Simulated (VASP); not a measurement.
# YMg5 (Cm) in VASP: single point with PBEsol

Aim: the single point of YMg5 with PBEsol.

All numbers are computed with VASP 6.6.1; they aren't measurements. Logs are shortened: lines on timing, memory, paths and dates and some standing lists are left out, and cuts for length are marked.

### 1 The cell of the first run

Symmetry: Cm, No. 8, monoclinic system. Conventional cell: a = 6.187 Å, b = 9.798 Å, c = 5.221 Å, α = 90.00°, β = 92.13°, γ = 90.00°. Within 4.2 Å of Y (site symmetry m) lie 12 Mg at 3.22 to 3.71 Å. Mg (site symmetry m) has 10 Mg at 3.02 to 3.81 Å and 2 Y at 3.28 to 3.71 Å within 4.0 Å. Mg (site symmetry 1) has 10 Mg at 3.13 to 3.81 Å and 2 Y at 3.22 to 3.39 Å within 4.1 Å. Within 4.0 Å of Mg (site symmetry 1) lie 9 Mg at 3.02 to 3.48 Å and 3 Y at 3.25 to 3.51 Å.

### 2 Single point, PBEsol (strained and its atoms moved)

Contents of INCAR:

```
PREC = Accurate ; ENCUT = 520
EDIFF = 1E-6 ; ISMEAR = 0
SIGMA = 0.1 ; LREAL = F
LASPH = T ; NELM = 100
ALGO = Fast ; ISIF = 2
LWAVE = F ; LCHARG = F
GGA = PS ; NBANDS = 20
```

Contents of KPOINTS:

```
Automatic mesh
0
Gamma
  6 6 6
```

Contents of POSCAR:

```
YMg5
1.0
    5.7892550123     -0.2293001292      0.0557199314
   -3.0932072432      5.3576019255     -0.1114123900
    0.0500696131     -0.0866946078      5.2202207698
Y Mg
1 5
Direct
    0.0000000000      0.0061634332      0.5001933688
    0.0000000000      0.6309579061      0.0384415468
    0.6453569792     -0.0012402502     -0.0133788947
    0.3546430208      0.3534027705     -0.0133788947
    0.6632389550      0.3369775477      0.4940614369
    0.3367610450      0.6737385927      0.4940614369
```

Potentials or basis: VASP PAW PBE potentials, release 64 (Y_sv, Mg).

Command:

```sh
cat potpaw_PBE.64/Y_sv/POTCAR potpaw_PBE.64/Mg/POTCAR > POTCAR
mpirun -np 1 vasp_std > vasp.out
```

OUTCAR:

```text
PREC = Accurate
   ENCUT = 520
   EDIFF = 1E-6
   ISMEAR = 0
   LREAL = F
   LASPH = T
   NELM = 100
   ISIF = 2
   GGA = PS

 ion  position               nearest neighbor table
   1  0.000  0.006  0.500-   3 3.22   4 3.22   5 3.25   6 3.25   2 3.28   4 3.39   3 3.39   5 3.50
                             6 3.50   6 3.51   5 3.51   2 3.71
   2  0.000  0.631  0.038-   5 3.02   6 3.02   3 3.19   4 3.19   1 3.28   4 3.31   3 3.31   6 3.35
                             5 3.35   1 3.71
   3  0.645  0.999  0.987-   6 3.13   2 3.19   1 3.22   6 3.26   5 3.28   2 3.31   5 3.34   1 3.39
                             4 3.41   4 3.41   4 3.47
   4  0.355  0.353  0.987-   5 3.13   2 3.19   1 3.22   5 3.26   6 3.28   2 3.31   6 3.34   1 3.39
                             3 3.41   3 3.41   3 3.47
   5  0.663  0.337  0.494-   2 3.02   4 3.13   1 3.25   4 3.26   3 3.28   6 3.30   3 3.34   2 3.35
                             6 3.48   6 3.48   1 3.50   1 3.51
   6  0.337  0.674  0.494-   2 3.02   3 3.13   1 3.25   3 3.26   4 3.28   5 3.30   4 3.34   2 3.35
                             5 3.48   5 3.48   1 3.50   1 3.51

  LATTYP: Found a base centered monoclinic cell.
 ALAT       =     6.1874261339
 B/A-ratio  =     1.5835322134
 C/A-ratio  =     0.8438372561
 COS(beta)  =    -0.0371745321

  Lattice vectors:

 A1 = (   2.6960477691,   5.1283017963,  -0.0556924586)
 A2 = (  -5.7892550123,   0.2293001292,  -0.0557199314)
 A3 = (   0.0500696131,  -0.0866946078,   5.2202207698)

Analysis of symmetry for initial positions (statically):
=====================================================================
 Subroutine PRICEL returns:
 Original cell was already a primitive cell.

 Routine SETGRP: Setting up the symmetry group for a
 base centered monoclinic supercell.

 Subroutine GETGRP returns: Found  2 space group operations
 (whereof  2 operations were pure point group operations)
 out of a pool of  4 trial point group operations.

The static configuration has the point symmetry C_1h.

Analysis of symmetry for dynamics (positions and initial velocities):
=====================================================================
 Subroutine PRICEL returns:
 Original cell was already a primitive cell.

 Routine SETGRP: Setting up the symmetry group for a
 base centered monoclinic supercell.

 Subroutine GETGRP returns: Found  2 space group operations
 (whereof  2 operations were pure point group operations)
 out of a pool of  4 trial point group operations.

The dynamic configuration has the point symmetry C_1h.

 Subroutine INISYM returns: Found  2 space group operations
 (whereof  2 operations are pure point group operations),
 and found     1 'primitive' translations

----------------------------------------------------------------------------------------

                                     Primitive cell

  volume of cell :     158.1559

  direct lattice vectors                    reciprocal lattice vectors
     5.789255012 -0.229300129  0.055719931     0.176776247  0.102061615 -0.000000561
    -3.093207243  5.357601926 -0.111412390     0.007537921  0.191067167  0.003100841
     0.050069613 -0.086694608  5.220220770    -0.001726008  0.002988453  0.191628965

  length of vectors
     5.794062207  6.187426134  5.221180691     0.204123528  0.191240942  0.191660038

  position of ions in fractional coordinates (direct lattice)
     1.000000000  0.006163433  0.500193369
     1.000000000  0.630957906  0.038441547
     0.645356979  0.998759750  0.986621105
     0.354643021  0.353402770  0.986621105
     0.663238955  0.336977548  0.494061437
     0.336761045  0.673738593  0.494061437

  ion indices of the primitive-cell ions
   primitive index   ion index
                 1           1
                 2           2
                 3           3
                 4           4
                 5           5
                 6           6

----------------------------------------------------------------------------------------

 KPOINTS: Automatic mesh

Automatic generation of k-mesh.
 Grid dimensions read from file:
 generate k-points for:    6    6    6

 Generating k-lattice:

  Cartesian coordinates                     Fractional coordinates (reciprocal lattice)
     0.029462708  0.017010269 -0.000000093     0.166666667 -0.000000000  0.000000000
     0.001256320  0.031844528  0.000516807    -0.000000000  0.166666667 -0.000000000
    -0.000287668  0.000498075  0.031938161     0.000000000  0.000000000  0.166666667

  Length of vectors
     0.034020588  0.031873490  0.031943340

  Shift w.r.t. Gamma in fractional coordinates (k-lattice)
     0.000000000  0.000000000  0.000000000

 Subroutine IBZKPT returns following result:
 ===========================================

 Found     68 irreducible k-points:

 Following reciprocal coordinates:
            Coordinates               Weight
  0.000000  0.000000  0.000000      1.000000
  0.166667  0.000000  0.000000      2.000000
  0.333333  0.000000  0.000000      2.000000
  0.500000  0.000000  0.000000      1.000000
  0.000000  0.166667 -0.000000      4.000000
  0.166667  0.166667 -0.000000      4.000000
[... 16 lines left out ...]
  0.333333  0.333333  0.166667      2.000000
 -0.166667  0.333333  0.166667      2.000000
 [... further k-points ...]
   k-points           NKPTS =     68   k-points in BZ     NKDIM =     68   number of bands    NBANDS=     20
   number of dos      NEDOS =    301   number of ions     NIONS =      6
   total plane-waves  NPLWV =  92160
   dimension x,y,z NGX =    48 NGY =   48 NGZ =   40
   dimension x,y,z NGXF=    96 NGYF=   96 NGZF=   80
   ions per type =               1   5
   NGX,Y,Z   is equivalent  to a cutoff of  13.77, 12.90, 12.74 a.u.
   NGXF,Y,Z  is equivalent  to a cutoff of  27.54, 25.79, 25.47 a.u.
 SYSTEM =  unknown system
   PREC   = accura    normal or accurate (medium, high low for compatibility)
   ISTART =      0    job   : 0-new  1-cont  2-samecut
   ICHARG =      2    charge: 1-file 2-atom 10-const
   ISPIN  =      1    spin polarized calculation?
   LNONCOLLINEAR =      F non collinear calculations
   LSORBIT =      F    spin-orbit coupling
   LASPH  =      T    aspherical Exc in radial PAW
   ENCUT  =  520.0 eV  38.22 Ry    6.18 a.u.  10.77 11.50  9.71*2*pi/ulx,y,z
   NELM   =    100;   NELMIN=  2; NELMDL= -5     # of ELM steps
   EDIFF  = 0.1E-05   stopping-criterion for ELM
   LREAL  =      F    real-space projection
   EDIFFG = 0.1E-04   stopping-criterion for IOM
   NSW    =      0    number of steps for IOM
   IBRION =     -1    ionic relax: 0-MD 1-quasi-New 2-CG
   NFREE  =      0    steps in history (QN), initial steepest desc. (CG)
   ISIF   =      2    stress and relaxation
   ISYM   =      2    0-nonsym 1-usesym 2-fastsym
   POTIM  = 0.5000    time-step for ionic-motion
   TEBEG  =    0.0;   TEEND  =   0.0 temperature during run
   PSTRESS=    0.0 pullay stress
   NELECT =      21.0000    total number of electrons
   NUPDOWN=      -1.0000    fix difference up-down
   EMIN   =  10.00;   EMAX   =-10.00  energy-range for DOS
   EFERMI =   0.00;   METHOD = LEGACY
   ISMEAR =     0;   SIGMA  =   0.10  broadening in eV -4-tet -1-fermi 0-gaus
   EFERMI_NEDOS =   21; number of points for ismear=-14 and -15
   IALGO  =     68    algorithm
   IMIX   =      4    mixing-type and parameters
     AMIX     =   0.40;   BMIX     =  1.00
     AMIX_MAG =   1.60;   BMIX_MAG =  1.00
  volume/ion in A,a.u.               =      26.36       177.88
  Fermi-wavevector in a.u.,A,eV,Ry     =   0.835192  1.578283  9.490677  0.697545
  Thomas-Fermi vector in A             =   1.948709
   LORBIT       =      0    0 simple, 1 ext, 2 COOP (PROOUT), +10 PAW based schemes
   GGA     = PS    functional components
   LHFCALC =     F    Hartree Fock is set to
   AEXX    =    0.0000 exact exchange contribution
   IVDW    =     0    specifies the selected vdW correction
   LEPSILON=     F    determine dielectric tensor
   LRPA    =     F    only Hartree local field effects (RPA)
 non-spin polarized calculation
 RMM-DIIS sequential band-by-band and
 Gauss-broadening in eV      SIGMA  =   0.10
  energy-cutoff  :      520.00
  volume of cell :      158.16
 maximum number of plane-waves:      4278
 NGX is ok and might be reduce to    48
   NGX = 21   NGY = 23   NGZ = 19

 number of electron      20.9999999 magnetization

 Free energy of the ion-electron system (eV)
  ---------------------------------------------------
  ext. energy  EPLUGINS =         0.00000000
  ---------------------------------------------------
  free energy    TOTEN  =       -15.20701366 eV

  energy without entropy =      -15.19098375  energy(sigma->0) =      -15.19899871

 E-fermi :   2.2706     XC(G=0):  -8.5213

 val. band max:        2.2674137765   @ k =  -0.0000   0.3333   0.5000
 cond. band min:       2.2791379526   @ k =   0.1667   0.5000   0.3333
 fundamental gap:      0.0117241760
 Fermi energy:         2.2706040946

 k-point     1 :       0.0000    0.0000    0.0000
  band No.  band energies     occupation
      1     -40.8912      2.00000
      2     -20.8981      2.00000
      3     -20.8961      2.00000
      4     -20.8788      2.00000
      5      -3.9380      2.00000
      6       0.6631      2.00000
[... 12 lines left out ...]
     19       6.2169      0.00000
     20       6.3863      0.00000

 k-point     2 :       0.1667    0.0000    0.0000
  band No.  band energies     occupation
      1     -40.8912      2.00000
      2     -20.8986      2.00000
      3     -20.8962      2.00000
      4     -20.8788      2.00000
      5      -3.7530      2.00000
      6      -0.1102      2.00000
[... 12 lines left out ...]
     19       6.3928      0.00000
     20       6.6733      0.00000
[... 465 lines left out ...]
      3     -20.8971      2.00000
      4     -20.8799      2.00000
      5      -2.1712      2.00000
      6      -1.8866      2.00000
[... 12 lines left out ...]
     19       5.9244      0.00000
     20       6.0007      0.00000

 k-point    24 :      -0.1667    0.3333    0.1667
  band No.  band energies     occupation
      1     -40.8912      2.00000
      2     -20.8985      2.00000
      3     -20.8969      2.00000
      4     -20.8799      2.00000
      5      -3.3033      2.00000
      6      -0.8029      2.00000
[... 12 lines left out ...]
     19       6.0335      0.00000
     20       6.3957      0.00000

 [... further k-points ...]
[... 5 lines left out ...]
  --------------------------------------------------------------------------------------
  -------------------------------------------------------------------------------------
  Total       -2.1120458     -3.7268058     -1.8172910      1.3984190      0.8914442     -0.5146846
  in kB      -21.3957993    -37.7539117    -18.4098253     14.1664977      9.0306575     -5.2139436
  external PRESSURE =     -25.8531788 kB  Pullay stress =       0.0000000 kB

 VOLUME and BASIS-vectors are now :
 -----------------------------------------------------------------------------
  energy-cutoff  :      520.00
  volume of cell :      158.16
      direct lattice vectors                 reciprocal lattice vectors
     5.789255012 -0.229300129  0.055719931     0.176776247  0.102061615 -0.000000561
    -3.093207243  5.357601926 -0.111412390     0.007537921  0.191067167  0.003100841
     0.050069613 -0.086694608  5.220220770    -0.001726008  0.002988453  0.191628965

 POSITION                                       TOTAL-FORCE (eV/Angst)
 -----------------------------------------------------------------------------------
      0.00598     -0.01034      2.61043         0.154933     -0.268354     -0.139385
     -1.94976      3.37709      0.13038        -0.039372      0.068191     -0.593859
      0.69616      5.11744      5.07507        -0.166478      0.123984      0.204260
      1.00937      1.72654      5.13077        -0.024133      0.206167      0.204261
      2.82206      1.61048      2.57852         0.182674      0.018807      0.162362
     -0.10968      3.48957      2.52281        -0.107624     -0.148797      0.162361
 -----------------------------------------------------------------------------------
    total drift:                               -0.000000      0.000013     -0.000213

  FREE ENERGIE OF THE ION-ELECTRON SYSTEM (eV)
  ---------------------------------------------------
  free  energy   TOTEN  =       -15.2070136629 eV

  energy  without entropy=      -15.1909837547  energy(sigma->0) =      -15.19899871
```

It took 2.4 min on 1 thread of Intel Xeon 6975P-C (Granite Rapids), shared host; peak memory 0.45 GiB.

What came out:

```yaml
Free_energy: -15.2070 eV
Pressure: -2.6 GPa
Largest_force: 0.599 eV/Å
```

Forces on the atoms (eV/Å):
```
Y    0.155 -0.268 -0.139
Mg  -0.039  0.068 -0.594
Mg  -0.166  0.124  0.204
Mg  -0.024  0.206  0.204
Mg   0.183  0.019  0.162
Mg  -0.108 -0.149  0.162
```

Levels at points of the mesh, in eV from the Fermi level:
| k point | band 8 | band 9 | band 10 | band 11 | band 12 | band 13 |
| --- | --- | --- | --- | --- | --- | --- |
| (0.00, 0.00, 0.00) | -1.34 | -1.09 | -0.83 | -0.31 | 0.25 | 0.30 |
| (0.50, 0.00, 0.00) | -2.02 | -0.66 | -0.07 | 0.57 | 0.76 | 0.80 |
| (0.00, 0.50, 0.00) | -1.59 | -0.72 | -0.09 | 0.48 | 0.54 | 0.78 |
| (0.00, 0.00, 0.50) | -0.73 | -0.59 | -0.52 | 0.10 | 0.48 | 0.69 |
| (0.50, 0.00, 0.50) | -2.99 | -1.57 | -1.07 | -0.93 | -0.48 | 1.12 |
| (0.00, 0.50, 0.50) | -3.21 | -1.11 | -0.59 | -0.50 | -0.13 | 0.86 |

Caveat: the cell differs from its parent crystal (strained and its atoms moved); the PAW data sets were made with another functional, which shifts forces and pressure a little.
